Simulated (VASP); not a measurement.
# Ti3Tl (I4/mmm) in VASP: single point with LDA

Aim: the single point of Ti3Tl with LDA.

All numbers are computed with VASP 6.6.1; they aren't measurements. Logs are shortened: lines on timing, memory, paths and dates and some standing lists are left out, and cuts for length are marked.

### 1 The cell of the first run

Symmetry: I4/mmm, No. 139, tetragonal system. Conventional cell: a = 4.052 Å, b = 4.052 Å, c = 8.855 Å, α = 90.00°, β = 90.00°, γ = 90.00°. Ti (site symmetry -4m2) has 8 Ti at 2.86 to 3.00 Å and 4 Tl at 3.00 Å within 3.8 Å. Ti (site symmetry 4/mmm) has 4 Tl at 2.86 Å and 8 Ti at 3.00 Å within 3.8 Å. Tl (site symmetry 4/mmm) has 12 Ti at 2.86 to 3.00 Å within 3.8 Å.

### 2 Single point, LDA

File INCAR:

```
PREC = Accurate
ENCUT = 520
EDIFF = 1E-6
ISMEAR = 0
SIGMA = 0.1
LREAL = F
LASPH = T
NELM = 100
ALGO = Normal
ISIF = 2
LWAVE = F
LCHARG = T
GGA = CA
LELF = T
LVHAR = T
NBANDS = 32
```

File KPOINTS:

```
regular mesh
0
Gamma
  14 14 14
```

File POSCAR:

```
Ti3Tl
1.0
   -2.0257544800      2.0257544800      4.4277368400
    2.0257544800     -2.0257544800      4.4277368400
    2.0257544800      2.0257544800     -4.4277368400
Ti Tl
3 1
Direct
    0.7500000000      0.2500000000      0.5000000000
    0.2500000000      0.7500000000      0.5000000000
    0.5000000000      0.5000000000      0.0000000000
    0.0000000000      0.0000000000      0.0000000000
```

Potentials or basis: VASP PAW LDA potentials, release 64 (Ti_sv, Tl_d).

The run is started by

```sh
$ cat potpaw_LDA.64/Ti_sv/POTCAR potpaw_LDA.64/Tl_d/POTCAR > POTCAR
$ mpirun -np 1 vasp_std > vasp.out
```

OUTCAR:

```text
PREC = Accurate
   ENCUT = 520
   EDIFF = 1E-6
   ISMEAR = 0
   LREAL = F
   LASPH = T
   NELM = 100
   ISIF = 2
   GGA = CA

 ion  position               nearest neighbor table
   1  0.750  0.250  0.500-   2 2.86   2 2.86   2 2.86   2 2.86   4 3.00   4 3.00   4 3.00   4 3.00

   2  0.250  0.750  0.500-   1 2.86   1 2.86   1 2.86   1 2.86   4 3.00   4 3.00   4 3.00   4 3.00

   3  0.500  0.500  0.000-   4 2.86   4 2.86   4 2.86   4 2.86
   4  0.000  0.000  0.000-   3 2.86   3 2.86   3 2.86   3 2.86   2 3.00   1 3.00   2 3.00   2 3.00
                             1 3.00   1 3.00   2 3.00   1 3.00

  LATTYP: Found a body centered tetragonal cell.
 ALAT       =     4.0515089600
 C/A-ratio  =     2.1857223487

  Lattice vectors:

 A1 = (  -2.0257544800,   2.0257544800,   4.4277368400)
 A2 = (   2.0257544800,  -2.0257544800,   4.4277368400)
 A3 = (   2.0257544800,   2.0257544800,  -4.4277368400)

Analysis of symmetry for initial positions (statically):
=====================================================================
 Subroutine PRICEL returns:
 Original cell was already a primitive cell.

 Routine SETGRP: Setting up the symmetry group for a
 body centered tetragonal supercell.

 Subroutine GETGRP returns: Found 16 space group operations
 (whereof 16 operations were pure point group operations)
 out of a pool of 16 trial point group operations.

The static configuration has the point symmetry D_4h.

Analysis of symmetry for dynamics (positions and initial velocities):
=====================================================================
 Subroutine PRICEL returns:
 Original cell was already a primitive cell.

 Routine SETGRP: Setting up the symmetry group for a
 body centered tetragonal supercell.

 Subroutine GETGRP returns: Found 16 space group operations
 (whereof 16 operations were pure point group operations)
 out of a pool of 16 trial point group operations.

The dynamic configuration has the point symmetry D_4h.

 Subroutine INISYM returns: Found 16 space group operations
 (whereof 16 operations are pure point group operations),
 and found     1 'primitive' translations

----------------------------------------------------------------------------------------

                                     Primitive cell

  volume of cell :      72.6801

  direct lattice vectors                    reciprocal lattice vectors
    -2.025754480  2.025754480  4.427736840     0.000000000  0.246821619  0.112924507
     2.025754480 -2.025754480  4.427736840     0.246821619  0.000000000  0.112924507
     2.025754480  2.025754480 -4.427736840     0.246821619  0.246821619  0.000000000

  length of vectors
     5.273728847  5.273728847  5.273728847     0.271427441  0.271427441  0.349058481

  position of ions in fractional coordinates (direct lattice)
     0.750000000  0.250000000  0.500000000
     0.250000000  0.750000000  0.500000000
     0.500000000  0.500000000  0.000000000
     0.000000000  0.000000000  0.000000000

  ion indices of the primitive-cell ions
   primitive index   ion index
                 1           1
                 2           2
                 3           3
                 4           4

----------------------------------------------------------------------------------------

 KPOINTS: regular mesh

Automatic generation of k-mesh.
 Grid dimensions read from file:
 generate k-points for:   14   14   14

 Generating k-lattice:

  Cartesian coordinates                     Fractional coordinates (reciprocal lattice)
     0.000000000  0.017630116  0.008066036     0.071428571  0.000000000 -0.000000000
     0.017630116  0.000000000  0.008066036     0.000000000  0.071428571 -0.000000000
     0.017630116  0.017630116  0.000000000     0.000000000  0.000000000  0.071428571

  Length of vectors
     0.019387674  0.019387674  0.024932749

  Shift w.r.t. Gamma in fractional coordinates (k-lattice)
     0.000000000  0.000000000  0.000000000

 Subroutine IBZKPT returns following result:
 ===========================================

 Found    244 irreducible k-points:

 Following reciprocal coordinates:
            Coordinates               Weight
  0.000000  0.000000  0.000000      1.000000
  0.071429  0.000000  0.000000      8.000000
  0.142857 -0.000000  0.000000      8.000000
  0.214286 -0.000000  0.000000      8.000000
  0.285714  0.000000  0.000000      8.000000
  0.357143 -0.000000  0.000000      8.000000
[... 16 lines left out ...]
  0.214286  0.142857  0.000000     16.000000
  0.285714  0.142857  0.000000     16.000000
 [... further k-points ...]
   k-points           NKPTS =    244   k-points in BZ     NKDIM =    244   number of bands    NBANDS=     32
   number of dos      NEDOS =    301   number of ions     NIONS =      4
   total plane-waves  NPLWV =  64000
   dimension x,y,z NGX =    40 NGY =   40 NGZ =   40
   dimension x,y,z NGXF=    80 NGYF=   80 NGZF=   80
   ions per type =               3   1
   NGX,Y,Z   is equivalent  to a cutoff of  12.61, 12.61, 12.61 a.u.
   NGXF,Y,Z  is equivalent  to a cutoff of  25.22, 25.22, 25.22 a.u.
 SYSTEM =  unknown system
   PREC   = accura    normal or accurate (medium, high low for compatibility)
   ISTART =      0    job   : 0-new  1-cont  2-samecut
   ICHARG =      2    charge: 1-file 2-atom 10-const
   ISPIN  =      1    spin polarized calculation?
   LNONCOLLINEAR =      F non collinear calculations
   LSORBIT =      F    spin-orbit coupling
   LASPH  =      T    aspherical Exc in radial PAW
   ENCUT  =  520.0 eV  38.22 Ry    6.18 a.u.   9.81  9.81  9.81*2*pi/ulx,y,z
   NELM   =    100;   NELMIN=  2; NELMDL= -5     # of ELM steps
   EDIFF  = 0.1E-05   stopping-criterion for ELM
   LREAL  =      F    real-space projection
   EDIFFG = 0.1E-04   stopping-criterion for IOM
   NSW    =      0    number of steps for IOM
   IBRION =     -1    ionic relax: 0-MD 1-quasi-New 2-CG
   NFREE  =      0    steps in history (QN), initial steepest desc. (CG)
   ISIF   =      2    stress and relaxation
   ISYM   =      2    0-nonsym 1-usesym 2-fastsym
   POTIM  = 0.5000    time-step for ionic-motion
   TEBEG  =    0.0;   TEEND  =   0.0 temperature during run
   PSTRESS=    0.0 pullay stress
   NELECT =      49.0000    total number of electrons
   NUPDOWN=      -1.0000    fix difference up-down
   EMIN   =  10.00;   EMAX   =-10.00  energy-range for DOS
   EFERMI =   0.00;   METHOD = LEGACY
   ISMEAR =     0;   SIGMA  =   0.10  broadening in eV -4-tet -1-fermi 0-gaus
   EFERMI_NEDOS =   21; number of points for ismear=-14 and -15
   IALGO  =     38    algorithm
   IMIX   =      4    mixing-type and parameters
     AMIX     =   0.40;   BMIX     =  1.00
     AMIX_MAG =   1.60;   BMIX_MAG =  1.00
  volume/ion in A,a.u.               =      18.17       122.62
  Fermi-wavevector in a.u.,A,eV,Ry     =   1.435495  2.712692 28.036794  2.060646
  Thomas-Fermi vector in A             =   2.554787
   LORBIT       =      0    0 simple, 1 ext, 2 COOP (PROOUT), +10 PAW based schemes
   GGA     = CA    functional components
   LHFCALC =     F    Hartree Fock is set to
   AEXX    =    0.0000 exact exchange contribution
   IVDW    =     0    specifies the selected vdW correction
   LEPSILON=     F    determine dielectric tensor
   LRPA    =     F    only Hartree local field effects (RPA)
 non-spin polarized calculation
 Gauss-broadening in eV      SIGMA  =   0.10
  energy-cutoff  :      520.00
  volume of cell :       72.68
 maximum number of plane-waves:      1977
   NGX = 19   NGY = 19   NGZ = 19

 number of electron      48.9999993 magnetization

 Free energy of the ion-electron system (eV)
  ---------------------------------------------------
  ext. energy  EPLUGINS =         0.00000000
  ---------------------------------------------------
  free energy    TOTEN  =       -28.83148272 eV

  energy without entropy =      -28.81459487  energy(sigma->0) =      -28.82303880

 E-fermi :   8.6132     XC(G=0): -11.9173

 val. band max:        8.6130986646   @ k =  -0.2143  -0.3571   0.0714
 cond. band min:       8.6157227871   @ k =  -0.2143  -0.2857   0.2143
 fundamental gap:      0.0026241225
 Fermi energy:         8.6131806892

 k-point     1 :       0.0000    0.0000    0.0000
  band No.  band energies     occupation
      1     -47.5647      2.00000
      2     -47.4428      2.00000
      3     -47.3587      2.00000
      4     -24.3152      2.00000
      5     -24.2862      2.00000
      6     -24.2862      2.00000
[... 24 lines left out ...]
     31      11.1729      0.00000
     32      11.1729      0.00000

 k-point     2 :       0.0714    0.0000    0.0000
  band No.  band energies     occupation
      1     -47.5640      2.00000
      2     -47.4422      2.00000
      3     -47.3600      2.00000
      4     -24.3125      2.00000
      5     -24.2905      2.00000
      6     -24.2876      2.00000
[... 24 lines left out ...]
     31      11.1374      0.00000
     32      11.2793      0.00000

 k-point     3 :       0.1429   -0.0000    0.0000
  band No.  band energies     occupation
      1     -47.5619      2.00000
      2     -47.4404      2.00000
      3     -47.3637      2.00000
      4     -24.3085      2.00000
      5     -24.2972      2.00000
      6     -24.2908      2.00000
[... 24 lines left out ...]
     31      11.0422      0.00000
     32      11.4465      0.00000

 k-point     4 :       0.2143   -0.0000    0.0000
  band No.  band energies     occupation
      1     -47.5591      2.00000
      2     -47.4371      2.00000
      3     -47.3696      2.00000
      4     -24.3201      2.00000
      5     -24.2944      2.00000
      6     -24.2847      2.00000
[... 24 lines left out ...]
     31      10.9022      0.00000
     32      11.2757      0.00000

 k-point     5 :       0.2857    0.0000    0.0000
  band No.  band energies     occupation
      1     -47.5559      2.00000
      2     -47.4322      2.00000
      3     -47.3774      2.00000
      4     -24.3349      2.00000
      5     -24.2975      2.00000
      6     -24.2620      2.00000
[... 584 lines left out ...]
     31      11.1271      0.00000
     32      11.4126      0.00000

 k-point    22 :       0.1429    0.1429    0.0000
  band No.  band energies     occupation
      1     -47.5585      2.00000
      2     -47.4392      2.00000
      3     -47.3681      2.00000
      4     -24.3127      2.00000
      5     -24.3106      2.00000
      6     -24.2853      2.00000
[... 24 lines left out ...]
     31      10.8718      0.00000
     32      11.3676      0.00000

 k-point    23 :       0.2143    0.1429    0.0000
  band No.  band energies     occupation
      1     -47.5558      2.00000
      2     -47.4363      2.00000
      3     -47.3734      2.00000
      4     -24.3264      2.00000
      5     -24.3134      2.00000
      6     -24.2734      2.00000
[... 24 lines left out ...]
     31      10.8904      0.00000
     32      11.2045      0.00000

 k-point    24 :       0.2857    0.1429    0.0000
  band No.  band energies     occupation
      1     -47.5531      2.00000
      2     -47.4317      2.00000
      3     -47.3805      2.00000
      4     -24.3400      2.00000
      5     -24.3147      2.00000
      6     -24.2556      2.00000
[... 24 lines left out ...]
     31      10.9454      0.00000
     32      11.0076      0.00000

 [... further k-points ...]
[... 5 lines left out ...]
  --------------------------------------------------------------------------------------
  -------------------------------------------------------------------------------------
  Total       -3.0592301     -3.0592301     -3.3289016      0.0000000      0.0000000      0.0000000
  in kB      -67.4384099    -67.4384099    -73.3831125      0.0000000      0.0000000      0.0000000
  external PRESSURE =     -69.4199774 kB  Pullay stress =       0.0000000 kB

 VOLUME and BASIS-vectors are now :
 -----------------------------------------------------------------------------
  energy-cutoff  :      520.00
  volume of cell :       72.68
      direct lattice vectors                 reciprocal lattice vectors
    -2.025754480  2.025754480  4.427736840     0.000000000  0.246821619  0.112924507
     2.025754480 -2.025754480  4.427736840     0.246821619  0.000000000  0.112924507
     2.025754480  2.025754480 -4.427736840     0.246821619  0.246821619  0.000000000

 POSITION                                       TOTAL-FORCE (eV/Angst)
 -----------------------------------------------------------------------------------
      0.00000      2.02575      2.21387        -0.000000      0.000000      0.000000
      2.02575      0.00000      2.21387         0.000000     -0.000000      0.000000
      0.00000      0.00000      4.42774         0.000000     -0.000000     -0.000000
      0.00000      0.00000      0.00000         0.000000     -0.000000     -0.000000
 -----------------------------------------------------------------------------------
    total drift:                               -0.000000     -0.000000      0.000000

  FREE ENERGIE OF THE ION-ELECTRON SYSTEM (eV)
  ---------------------------------------------------
  free  energy   TOTEN  =       -28.8314827209 eV

  energy  without entropy=      -28.8145948699  energy(sigma->0) =      -28.82303880
```

Wall time 6.7 min (1 thread of Intel Xeon 6975P-C (Granite Rapids), shared host); peak memory 0.56 GiB.

Results:

* Free energy: -28.8315 eV
* Pressure: -6.9 GPa
* Band gap on the k mesh: zero (an odd number of electrons rules out a gap without spin polarisation)

Levels at points of the mesh, in eV from the Fermi level:
```tsv
k point	band 20	band 21	band 22	band 23	band 24	band 25	band 26	band 27	band 28	band 29
(0.00, 0.00, 0.00)	-2.07	-1.11	-1.11	-0.78	0.01	0.26	0.35	0.35	1.53	1.61
(0.50, 0.00, 0.00)	-2.47	-1.31	-1.09	-0.71	-0.42	0.56	0.69	0.82	1.14	1.37
(0.50, 0.50, 0.00)	-1.55	-1.51	-1.44	-1.42	-0.29	0.05	0.29	0.45	1.00	1.66
(0.50, 0.50, 0.50)	-2.03	-0.88	-0.74	-0.74	-0.69	0.22	1.14	1.14	1.35	1.97
```

Caveat: the cell stands under tension; spin-orbit coupling is left out, which moves the levels of the heavy elements.
